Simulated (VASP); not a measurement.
A run of VASP 6.6.1:

INCAR

```
SYSTEM = AlAg
PREC = Accurate ; ENCUT = 520
EDIFF = 1E-7 ; ISMEAR = 1
SIGMA = 0.2703 ; LREAL = .FALSE.
LASPH = .TRUE. ; NELM = 100
ALGO = Fast ; ISIF = 2
LWAVE = .FALSE. ; LCHARG = .FALSE.
GGA = PE ; NBANDS = 22
```

KPOINTS

```
regular mesh
0
G
  7 7 7
  0 0 0
```

The input POSCAR:

```
AlAg
1.0
    1.5072629200      0.8702231700      9.0790271600
   -1.5072629200      0.8702231700      9.0790271600
    0.0000000000     -1.7404463400      9.0790271600
Al Ag
2 2
Direct
    0.3745700000      0.3745700000      0.3745700000
    0.6254300000      0.6254300000      0.6254300000
    0.8782000000      0.8782000000      0.8782000000
    0.1218000000      0.1218000000      0.1218000000
```

Potentials or basis: VASP PAW PBE potentials, release 64 (Al, Ag).

Run with:

```bash
$ cat potpaw_PBE.64/Al/POTCAR potpaw_PBE.64/Ag/POTCAR > POTCAR
$ mpirun -np 1 vasp_std > vasp.out
```

Hardware: 1 thread of Intel(R) Xeon(R) 6975P-C (Granite Rapids) (shared host).

Q: How long does it take, and how much memory?

A: Wall time 6.3 min on 1 thread of Intel(R) Xeon(R) 6975P-C (Granite Rapids), with other jobs on the host, peak memory 0.7 GiB. Counts: scf iterations 15, k points 44.
